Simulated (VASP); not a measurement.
# Cu3Sb (Pm-3m) in VASP: notebook

Runs on Cu3Sb. Level: PBEsol. Tasks: single point.

All numbers are computed with VASP 6.6.1; they aren't measurements. Logs are shortened: lines on timing, memory, paths and dates and some standing lists are left out, and cuts for length are marked.

## Step 1: The cell of the first run

Symmetry: Pm-3m, No. 221, cubic system. The conventional cell has a = 3.831 Å, b = 3.831 Å, c = 3.831 Å, α = 90.00°, β = 90.00°, γ = 90.00°. Cu (site symmetry 4/mmm) has 8 Cu at 2.71 Å and 4 Sb at 2.71 Å within 3.6 Å. Within 3.6 Å of Sb (site symmetry m-3m) lie 12 Cu at 2.71 Å.

## Step 2: Single point, PBEsol

Contents of INCAR:

```
SYSTEM = Cu3Sb
PREC = Accurate
ENCUT = 520
EDIFF = 1E-6
ISMEAR = -1
SIGMA = 0.1
LREAL = .FALSE.
LASPH = .TRUE.
NELM = 60
ALGO = Normal
ISIF = 2
LWAVE = .FALSE.
LCHARG = .FALSE.
GGA = PS
NBANDS = 27
```

Contents of KPOINTS:

```
regular mesh
0
G
  6 6 6
  0 0 0
```

Contents of POSCAR:

```
Cu3Sb
1.0
    3.8312676770      0.0000000000      0.0000000000
    0.0000000000      3.8312676770      0.0000000000
    0.0000000000      0.0000000000      3.8312676770
Cu Sb
3 1
Direct
    0.5000000000      0.5000000000      0.0000000000
    0.5000000000      0.0000000000      0.5000000000
    0.0000000000      0.5000000000      0.5000000000
    0.0000000000      0.0000000000      0.0000000000
```

Potentials or basis: VASP PAW PBE potentials, release 64 (Cu, Sb).

Started as:

```
$ cat potpaw_PBE.64/Cu/POTCAR potpaw_PBE.64/Sb/POTCAR > POTCAR
$ mpirun -np 1 vasp_std > vasp.out
```

OUTCAR:

```text
SYSTEM = Cu3Sb
   PREC = Accurate
   ENCUT = 520
   EDIFF = 1E-6
   ISMEAR = -1
   LREAL = .FALSE.
   LASPH = .TRUE.
   NELM = 60
   ISIF = 2
   GGA = PS

 ion  position               nearest neighbor table
   1  0.500  0.500  0.000-   2 2.71   3 2.71   4 2.71   2 2.71   3 2.71   2 2.71   4 2.71   2 2.71
                             3 2.71   4 2.71   3 2.71   4 2.71
   2  0.500  0.000  0.500-   1 2.71   3 2.71   4 2.71   1 2.71   4 2.71   1 2.71   3 2.71   1 2.71
                             3 2.71   4 2.71   4 2.71   3 2.71
   3  0.000  0.500  0.500-   1 2.71   2 2.71   4 2.71   1 2.71   4 2.71   2 2.71   4 2.71   4 2.71
                             1 2.71   2 2.71   1 2.71   2 2.71
   4  0.000  0.000  0.000-   1 2.71   2 2.71   3 2.71   2 2.71   3 2.71   1 2.71   3 2.71   3 2.71
                             1 2.71   2 2.71   2 2.71   1 2.71

  LATTYP: Found a simple cubic cell.
 ALAT       =     3.8312676770

  Lattice vectors:

 A1 = (   3.8312676770,   0.0000000000,   0.0000000000)
 A2 = (   0.0000000000,   3.8312676770,   0.0000000000)
 A3 = (   0.0000000000,   0.0000000000,   3.8312676770)

Analysis of symmetry for initial positions (statically):
=====================================================================
 Subroutine PRICEL returns:
 Original cell was already a primitive cell.

 Routine SETGRP: Setting up the symmetry group for a
 simple cubic supercell.

 Subroutine GETGRP returns: Found 48 space group operations
 (whereof 48 operations were pure point group operations)
 out of a pool of 48 trial point group operations.

The static configuration has the point symmetry O_h .

Analysis of symmetry for dynamics (positions and initial velocities):
=====================================================================
 Subroutine PRICEL returns:
 Original cell was already a primitive cell.

 Routine SETGRP: Setting up the symmetry group for a
 simple cubic supercell.

 Subroutine GETGRP returns: Found 48 space group operations
 (whereof 48 operations were pure point group operations)
 out of a pool of 48 trial point group operations.

The dynamic configuration has the point symmetry O_h .

 Subroutine INISYM returns: Found 48 space group operations
 (whereof 48 operations are pure point group operations),
 and found     1 'primitive' translations

----------------------------------------------------------------------------------------

                                     Primitive cell

  volume of cell :      56.2377

  direct lattice vectors                    reciprocal lattice vectors
     3.831267677  0.000000000  0.000000000     0.261010215  0.000000000  0.000000000
     0.000000000  3.831267677  0.000000000     0.000000000  0.261010215  0.000000000
     0.000000000  0.000000000  3.831267677     0.000000000  0.000000000  0.261010215

  length of vectors
     3.831267677  3.831267677  3.831267677     0.261010215  0.261010215  0.261010215

  position of ions in fractional coordinates (direct lattice)
     0.500000000  0.500000000  0.000000000
     0.500000000  0.000000000  0.500000000
     0.000000000  0.500000000  0.500000000
     0.000000000  0.000000000  0.000000000

  ion indices of the primitive-cell ions
   primitive index   ion index
                 1           1
                 2           2
                 3           3
                 4           4

----------------------------------------------------------------------------------------

 KPOINTS: regular mesh

Automatic generation of k-mesh.
 Grid dimensions read from file:
 generate k-points for:    6    6    6

 Generating k-lattice:

  Cartesian coordinates                     Fractional coordinates (reciprocal lattice)
     0.043501702  0.000000000  0.000000000     0.166666667  0.000000000  0.000000000
     0.000000000  0.043501702  0.000000000     0.000000000  0.166666667  0.000000000
     0.000000000  0.000000000  0.043501702     0.000000000  0.000000000  0.166666667

  Length of vectors
     0.043501702  0.043501702  0.043501702

  Shift w.r.t. Gamma in fractional coordinates (k-lattice)
     0.000000000  0.000000000  0.000000000

 Subroutine IBZKPT returns following result:
 ===========================================

 Found     20 irreducible k-points:

 Following reciprocal coordinates:
            Coordinates               Weight
  0.000000  0.000000  0.000000      1.000000
  0.166667  0.000000  0.000000      6.000000
  0.333333  0.000000  0.000000      6.000000
  0.500000  0.000000  0.000000      3.000000
  0.166667  0.166667  0.000000     12.000000
  0.333333  0.166667  0.000000     24.000000
[... 12 lines left out ...]
  0.500000  0.500000  0.333333      6.000000
  0.500000  0.500000  0.500000      1.000000
   k-points           NKPTS =     20   k-points in BZ     NKDIM =     20   number of bands    NBANDS=     27
   number of dos      NEDOS =    301   number of ions     NIONS =      4
   total plane-waves  NPLWV =  21952
[... 31 lines left out ...]
  Fermi-wavevector in a.u.,A,eV,Ry     =   1.436570  2.714724 28.078807  2.063734
  Thomas-Fermi vector in A             =   2.555744
   LORBIT       =      0    0 simple, 1 ext, 2 COOP (PROOUT), +10 PAW based schemes
   GGA     = PS    functional components
   LHFCALC =     F    Hartree Fock is set to
   AEXX    =    0.0000 exact exchange contribution
   IVDW    =     0    specifies the selected vdW correction
   LEPSILON=     F    determine dielectric tensor
   LRPA    =     F    only Hartree local field effects (RPA)
 non-spin polarized calculation
  energy-cutoff  :      520.00
  volume of cell :       56.24
 maximum number of plane-waves:      1532
   NGX = 15   NGY = 15   NGZ = 15

 number of electron      37.9999880 magnetization

 Free energy of the ion-electron system (eV)
  ---------------------------------------------------
  ext. energy  EPLUGINS =         0.00000000
  ---------------------------------------------------
  free energy    TOTEN  =       -17.22535216 eV

  energy without entropy =      -17.17700183  energy(sigma->0) =      -17.20117700

 E-fermi :   9.4992     XC(G=0): -12.3736

 val. band max:        9.4800599631   @ k =   0.5000   0.3333   0.1667
 cond. band min:       9.6257746162   @ k =   0.3333   0.3333   0.1667
 fundamental gap:      0.1457146531
 Fermi energy:         9.4991558248

 k-point     1 :       0.0000    0.0000    0.0000
  band No.  band energies     occupation
      1      -3.4652      2.00000
      2       4.2033      2.00000
      3       4.8746      2.00000
      4       4.8746      2.00000
      5       5.1797      2.00000
      6       5.1797      2.00000
[... 19 lines left out ...]
     26      18.4928      0.00000
     27      18.4928      0.00000

 k-point     2 :       0.1667    0.0000    0.0000
  band No.  band energies     occupation
      1      -3.2128      2.00000
      2       3.8634      2.00000
      3       4.5601      2.00000
      4       5.0178      2.00000
      5       5.1041      2.00000
      6       5.1041      2.00000
[... 19 lines left out ...]
     26      17.3306      0.00000
     27      18.3255      0.00000

 k-point     3 :       0.3333    0.0000    0.0000
  band No.  band energies     occupation
      1      -2.5423      2.00000
      2       2.1383      2.00000
      3       4.7773      2.00000
      4       4.9047      2.00000
      5       4.9047      2.00000
      6       5.3304      2.00000
[... 19 lines left out ...]
     26      17.9607      0.00000
     27      19.3235      0.00000

 k-point     4 :       0.5000    0.0000    0.0000
  band No.  band energies     occupation
      1      -2.0206      2.00000
      2       1.1435      2.00000
      3       4.8021      2.00000
      4       4.8021      2.00000
      5       4.9599      2.00000
      6       5.3969      2.00000
[... 19 lines left out ...]
     26      20.3960      0.00000
     27      20.3960      0.00000
[... 396 lines left out ...]
      4       4.5610      2.00000
      5       4.9715      2.00000
      6       5.2739      2.00000
[... 19 lines left out ...]
     26      21.3853      0.00000
     27      22.2303      0.00000

 k-point    19 :       0.5000    0.5000    0.3333
  band No.  band energies     occupation
      1      -0.5168      2.00000
      2       3.5748      2.00000
      3       3.5748      2.00000
      4       4.5768      2.00000
      5       4.6717      2.00000
      6       5.2638      2.00000
[... 19 lines left out ...]
     26      22.2438      0.00000
     27      23.3764      0.00000

 k-point    20 :       0.5000    0.5000    0.5000
  band No.  band energies     occupation
      1      -0.3679      2.00000
      2       4.5306      2.00000
      3       4.5306      2.00000
      4       4.5306      2.00000
      5       4.6028      2.00000
      6       4.6028      2.00000
[... 19 lines left out ...]
     26      23.0628      0.00000
     27      24.5262      0.00000

------------------------ aborting loop because EDIFF is reached ----------------------------------------

  FORCE on cell =-STRESS in cart. coord.  units (eV):
  Direction    XX          YY          ZZ          XY          YZ          ZX
  --------------------------------------------------------------------------------------
  -------------------------------------------------------------------------------------
  Total        0.6030027      0.6030027      0.6030027      0.0000000      0.0000000      0.0000000
  in kB       17.1791776     17.1791776     17.1791776      0.0000000      0.0000000      0.0000000
  external PRESSURE =      17.1791776 kB  Pullay stress =       0.0000000 kB

 VOLUME and BASIS-vectors are now :
 -----------------------------------------------------------------------------
  energy-cutoff  :      520.00
  volume of cell :       56.24
      direct lattice vectors                 reciprocal lattice vectors
     3.831267677  0.000000000  0.000000000     0.261010215  0.000000000  0.000000000
     0.000000000  3.831267677  0.000000000     0.000000000  0.261010215  0.000000000
     0.000000000  0.000000000  3.831267677     0.000000000  0.000000000  0.261010215

 POSITION                                       TOTAL-FORCE (eV/Angst)
 -----------------------------------------------------------------------------------
      1.91563      1.91563      0.00000         0.000000      0.000000      0.000000
      1.91563      0.00000      1.91563         0.000000      0.000000      0.000000
      0.00000      1.91563      1.91563         0.000000      0.000000      0.000000
      0.00000      0.00000      0.00000         0.000000      0.000000      0.000000
 -----------------------------------------------------------------------------------
    total drift:                                0.000000      0.000000      0.000000

  FREE ENERGIE OF THE ION-ELECTRON SYSTEM (eV)
  ---------------------------------------------------
  free  energy   TOTEN  =       -17.2253521642 eV

  energy  without entropy=      -17.1770018274  energy(sigma->0) =      -17.20117700
```

It took 21 s on 1 thread of Intel Xeon Platinum 8488C (Sapphire Rapids), shared host; peak memory 0.16 GiB.

What came out:

```yaml
Free_energy: -17.2254 eV
Pressure: 1.7 GPa
Band_gap_on_the_k_mesh: zero (band 19 reaches 10.36 eV, above the bottom of band 20 at 7.77 eV)
```

Caveat: the PAW data sets were made with another functional, which shifts forces and pressure a little; spin-orbit coupling is left out, which moves the levels of the heavy elements.

## Step 3: Single point, PBEsol

This run uses another cell than the first one, of 14.50 Å³/atom, 1.032 times its volume.

Contents of INCAR:

```
SYSTEM = Cu3Sb
ALGO = Normal
EDIFF = 1E-6
ENCUT = 520
GGA = PS
ISIF = 2
ISMEAR = -1
LASPH = .TRUE.
LCHARG = .FALSE.
LREAL = .FALSE.
LWAVE = .FALSE.
NBANDS = 27
NELM = 100
PREC = Accurate
SIGMA = 0.1
```

Contents of KPOINTS:

```
k-points
0
G
  6 6 6
  0 0 0
```

Contents of POSCAR:

```
Cu3Sb
1.0
    3.8711795877      0.0000000000      0.0000000000
    0.0000000000      3.8711795877      0.0000000000
    0.0000000000      0.0000000000      3.8711795877
Cu Sb
3 1
Direct
    0.5000000000      0.5000000000      0.0000000000
    0.5000000000      0.0000000000      0.5000000000
    0.0000000000      0.5000000000      0.5000000000
    0.0000000000      0.0000000000      0.0000000000
```

Potentials or basis: VASP PAW PBE potentials, release 64 (Cu, Sb).

Started as:

```
$ cat potpaw_PBE.64/Cu/POTCAR potpaw_PBE.64/Sb/POTCAR > POTCAR
$ mpirun -np 1 vasp_std > vasp.out
```

It took 19 s on 1 thread of Intel Xeon Platinum 8488C (Sapphire Rapids), shared host; peak memory 0.17 GiB.

The run converged. Its results:

```
Free energy            : -17.2201 eV
Pressure               : -2.1 GPa
Band gap on the k mesh : zero (band 19 reaches 9.88 eV, above the bottom of band 20 at 7.47 eV)
```

Levels at points of the mesh, in eV from the Fermi level:
```csv
k point,band 15,band 16,band 17,band 18,band 19,band 20,band 21,band 22,band 23,band 24
"(0.00, 0.00, 0.00)",-2.43,-2.40,-2.20,-2.20,-2.20,0.51,3.20,3.20,7.40,7.40
"(0.50, 0.00, 0.00)",-2.90,-2.55,-2.20,0.84,0.84,1.53,3.13,3.13,3.98,4.28
"(0.50, 0.50, 0.00)",-2.91,-2.77,-2.74,-1.80,-1.80,2.57,3.82,5.46,5.46,6.15
"(0.50, 0.50, 0.50)",-2.92,-2.34,-2.34,-2.34,-1.92,-1.57,0.79,0.79,0.79,13.24
```

Caveat: the PAW data sets were made with another functional, which shifts forces and pressure a little; spin-orbit coupling is left out, which moves the levels of the heavy elements.

## Step 4: Single point, PBEsol

This run uses another cell than the first one, of 14.95 Å³/atom, 1.063 times its volume.

Contents of INCAR:

```
SYSTEM = Cu3Sb
PREC = Accurate
ENCUT = 520
EDIFF = 1E-7
ISMEAR = -1
SIGMA = 0.1
LREAL = .FALSE.
LASPH = .TRUE.
NELM = 60
ALGO = Normal
ISIF = 2
LWAVE = .FALSE.
LCHARG = .FALSE.
GGA = PS
NBANDS = 27
```

Contents of KPOINTS:

```
regular mesh
0
G
  6 6 6
  0 0 0
```

Contents of POSCAR:

```
Cu3Sb
1.0
    3.9102850586      0.0000000000      0.0000000000
    0.0000000000      3.9102850586      0.0000000000
    0.0000000000      0.0000000000      3.9102850586
Cu Sb
3 1
Direct
    0.5000000000      0.5000000000      0.0000000000
    0.5000000000      0.0000000000      0.5000000000
    0.0000000000      0.5000000000      0.5000000000
    0.0000000000      0.0000000000      0.0000000000
```

Started as:

```
$ cat potpaw_PBE.64/Cu/POTCAR potpaw_PBE.64/Sb/POTCAR > POTCAR
$ mpirun -np 1 vasp_std > vasp.out
```

Run time: 23 s. Hardware: 1 thread of Intel Xeon Platinum 8488C (Sapphire Rapids), shared host; peak memory 0.18 GiB.

The run converged. Its results:

```yaml
Free_energy: -17.1758 eV
Pressure: -5.6 GPa
Band_gap_on_the_k_mesh: zero (band 19 reaches 9.47 eV, above the bottom of band 20 at 7.18 eV)
```

Levels at points of the mesh, in eV from the Fermi level:
```
           k point  band 15  band 16  band 17  band 18  band 19  band 20  band 21  band 22  band 23  band 24
(0.00, 0.00, 0.00)    -2.32    -2.31    -2.13    -2.13    -2.13     0.36     3.14     3.14     7.27     7.27
(0.50, 0.00, 0.00)    -2.79    -2.46    -2.13     0.82     0.82     1.40     3.14     3.14     3.98     4.20
(0.50, 0.50, 0.00)    -2.80    -2.68    -2.64    -1.74    -1.74     2.48     3.74     5.41     5.41     6.01
(0.50, 0.50, 0.50)    -2.81    -2.26    -2.26    -2.26    -1.92    -1.43     0.77     0.77     0.77    12.92
```

Caveat: the PAW data sets were made with another functional, which shifts forces and pressure a little; spin-orbit coupling is left out, which moves the levels of the heavy elements.

## Step 5: Single point, PBEsol

This run uses another cell than the first one, of 15.39 Å³/atom, 1.095 times its volume.

Contents of INCAR:

```
PREC = Accurate ; ENCUT = 520
EDIFF = 1E-7 ; ISMEAR = -1
SIGMA = 0.1 ; LREAL = False
LASPH = True ; NELM = 80
ALGO = Normal ; ISIF = 2
LWAVE = False ; LCHARG = True
GGA = PS ; LELF = True
LVHAR = True ; NBANDS = 27
```

Contents of KPOINTS:

```
Automatic mesh
0
Gamma
  6 6 6
```

Contents of POSCAR:

```
Cu3Sb
1.0
    3.9486236314      0.0000000000      0.0000000000
    0.0000000000      3.9486236314      0.0000000000
    0.0000000000      0.0000000000      3.9486236314
Cu Sb
3 1
Direct
    0.5000000000      0.5000000000      0.0000000000
    0.5000000000      0.0000000000      0.5000000000
    0.0000000000      0.5000000000      0.5000000000
    0.0000000000      0.0000000000      0.0000000000
```

Started as:

```
$ cat potpaw_PBE.64/Cu/POTCAR potpaw_PBE.64/Sb/POTCAR > POTCAR
$ mpirun -np 1 vasp_std > vasp.out
```

Run time: 25 s. Hardware: 1 thread of Intel Xeon Platinum 8488C (Sapphire Rapids), shared host; peak memory 0.18 GiB.

It converged, with:

```
Free energy            : -17.0989 eV
Pressure               : -8.3 GPa
Band gap on the k mesh : zero (band 19 reaches 9.08 eV, above the bottom of band 20 at 6.84 eV)
```

Levels at points of the mesh, in eV from the Fermi level:
| k point | band 17 | band 18 | band 19 | band 20 | band 21 | band 22 |
| --- | --- | --- | --- | --- | --- | --- |
| (0.00, 0.00, 0.00) | -2.06 | -2.06 | -2.06 | 0.22 | 3.08 | 3.08 |
| (0.50, 0.00, 0.00) | -2.06 | 0.80 | 0.80 | 1.27 | 3.15 | 3.15 |
| (0.50, 0.50, 0.00) | -2.55 | -1.69 | -1.69 | 2.39 | 3.66 | 5.37 |
| (0.50, 0.50, 0.50) | -2.18 | -2.18 | -1.91 | -1.30 | 0.74 | 0.74 |

Caveat: the PAW data sets were made with another functional, which shifts forces and pressure a little; spin-orbit coupling is left out, which moves the levels of the heavy elements.

## Step 6: Single point, PBEsol

This run uses another cell than the first one, of 15.84 Å³/atom, 1.126 times its volume.

Contents of INCAR:

```
ALGO = Normal
EDIFF = 1E-7
ENCUT = 520
GGA = PS
ISIF = 2
ISMEAR = -1
LASPH = True
LCHARG = False
LREAL = False
LWAVE = False
NBANDS = 27
NELM = 60
PREC = Accurate
SIGMA = 0.1
```

Contents of KPOINTS:

```
k-points
0
Gamma
  6 6 6
```

Contents of POSCAR:

```
Cu3Sb
1.0
    3.9862318342      0.0000000000      0.0000000000
    0.0000000000      3.9862318342      0.0000000000
    0.0000000000      0.0000000000      3.9862318342
Cu Sb
3 1
Direct
    0.5000000000      0.5000000000      0.0000000000
    0.5000000000      0.0000000000      0.5000000000
    0.0000000000      0.5000000000      0.5000000000
    0.0000000000      0.0000000000      0.0000000000
```

Potentials or basis: VASP PAW PBE potentials, release 64 (Cu, Sb).

Started as:

```
$ cat potpaw_PBE.64/Cu/POTCAR potpaw_PBE.64/Sb/POTCAR > POTCAR
$ mpirun -np 1 vasp_std > vasp.out
```

Run time: 22 s. Hardware: 1 thread of Intel Xeon Platinum 8488C (Sapphire Rapids), shared host; peak memory 0.18 GiB.

Results (log left out):

| Quantity | Value |
| --- | --- |
| Free energy | -16.9954 eV |
| Pressure | -10.5 GPa |
| Band gap on the k mesh | zero (band 19 reaches 8.72 eV, above the bottom of band 20 at 6.46 eV) |

Levels at points of the mesh, in eV from the Fermi level:
```
           k point  band 17  band 18  band 19  band 20  band 21  band 22
(0.00, 0.00, 0.00)    -2.00    -2.00    -2.00     0.09     3.02     3.02
(0.50, 0.00, 0.00)    -2.00     0.78     0.78     1.15     3.15     3.15
(0.50, 0.50, 0.00)    -2.47    -1.64    -1.64     2.30     3.59     5.33
(0.50, 0.50, 0.50)    -2.12    -2.12    -1.90    -1.17     0.72     0.72
```

Caveat: the PAW data sets were made with another functional, which shifts forces and pressure a little; spin-orbit coupling is left out, which moves the levels of the heavy elements.

## Step 7: The runs side by side

| cell | gap on the mesh (eV) | pressure (GPa) |
| --- | --- | --- |
| a = 3.831 Å, 4 atoms | none | 1.7 |
| a = 3.871 Å, 4 atoms | none | -2.1 |
| a = 3.910 Å, 4 atoms | none | -5.6 |
| a = 3.949 Å, 4 atoms | none | -8.3 |
| a = 3.986 Å, 4 atoms | none | -10.5 |

Alike in all rows: task single point; level PBEsol; potentials or basis VASP PAW PBE potentials, release 64 (Cu, Sb); no spin polarisation; k mesh 6 × 6 × 6; cutoff (eV) 520; smearing fermi-dirac 0.1 eV.

Caveats: the PAW data sets were made with another functional, which shifts forces and pressure a little; spin-orbit coupling is left out, which moves the levels of the heavy elements.

Total energies depend on the potentials used, so only differences within one code and one set of settings carry meaning.
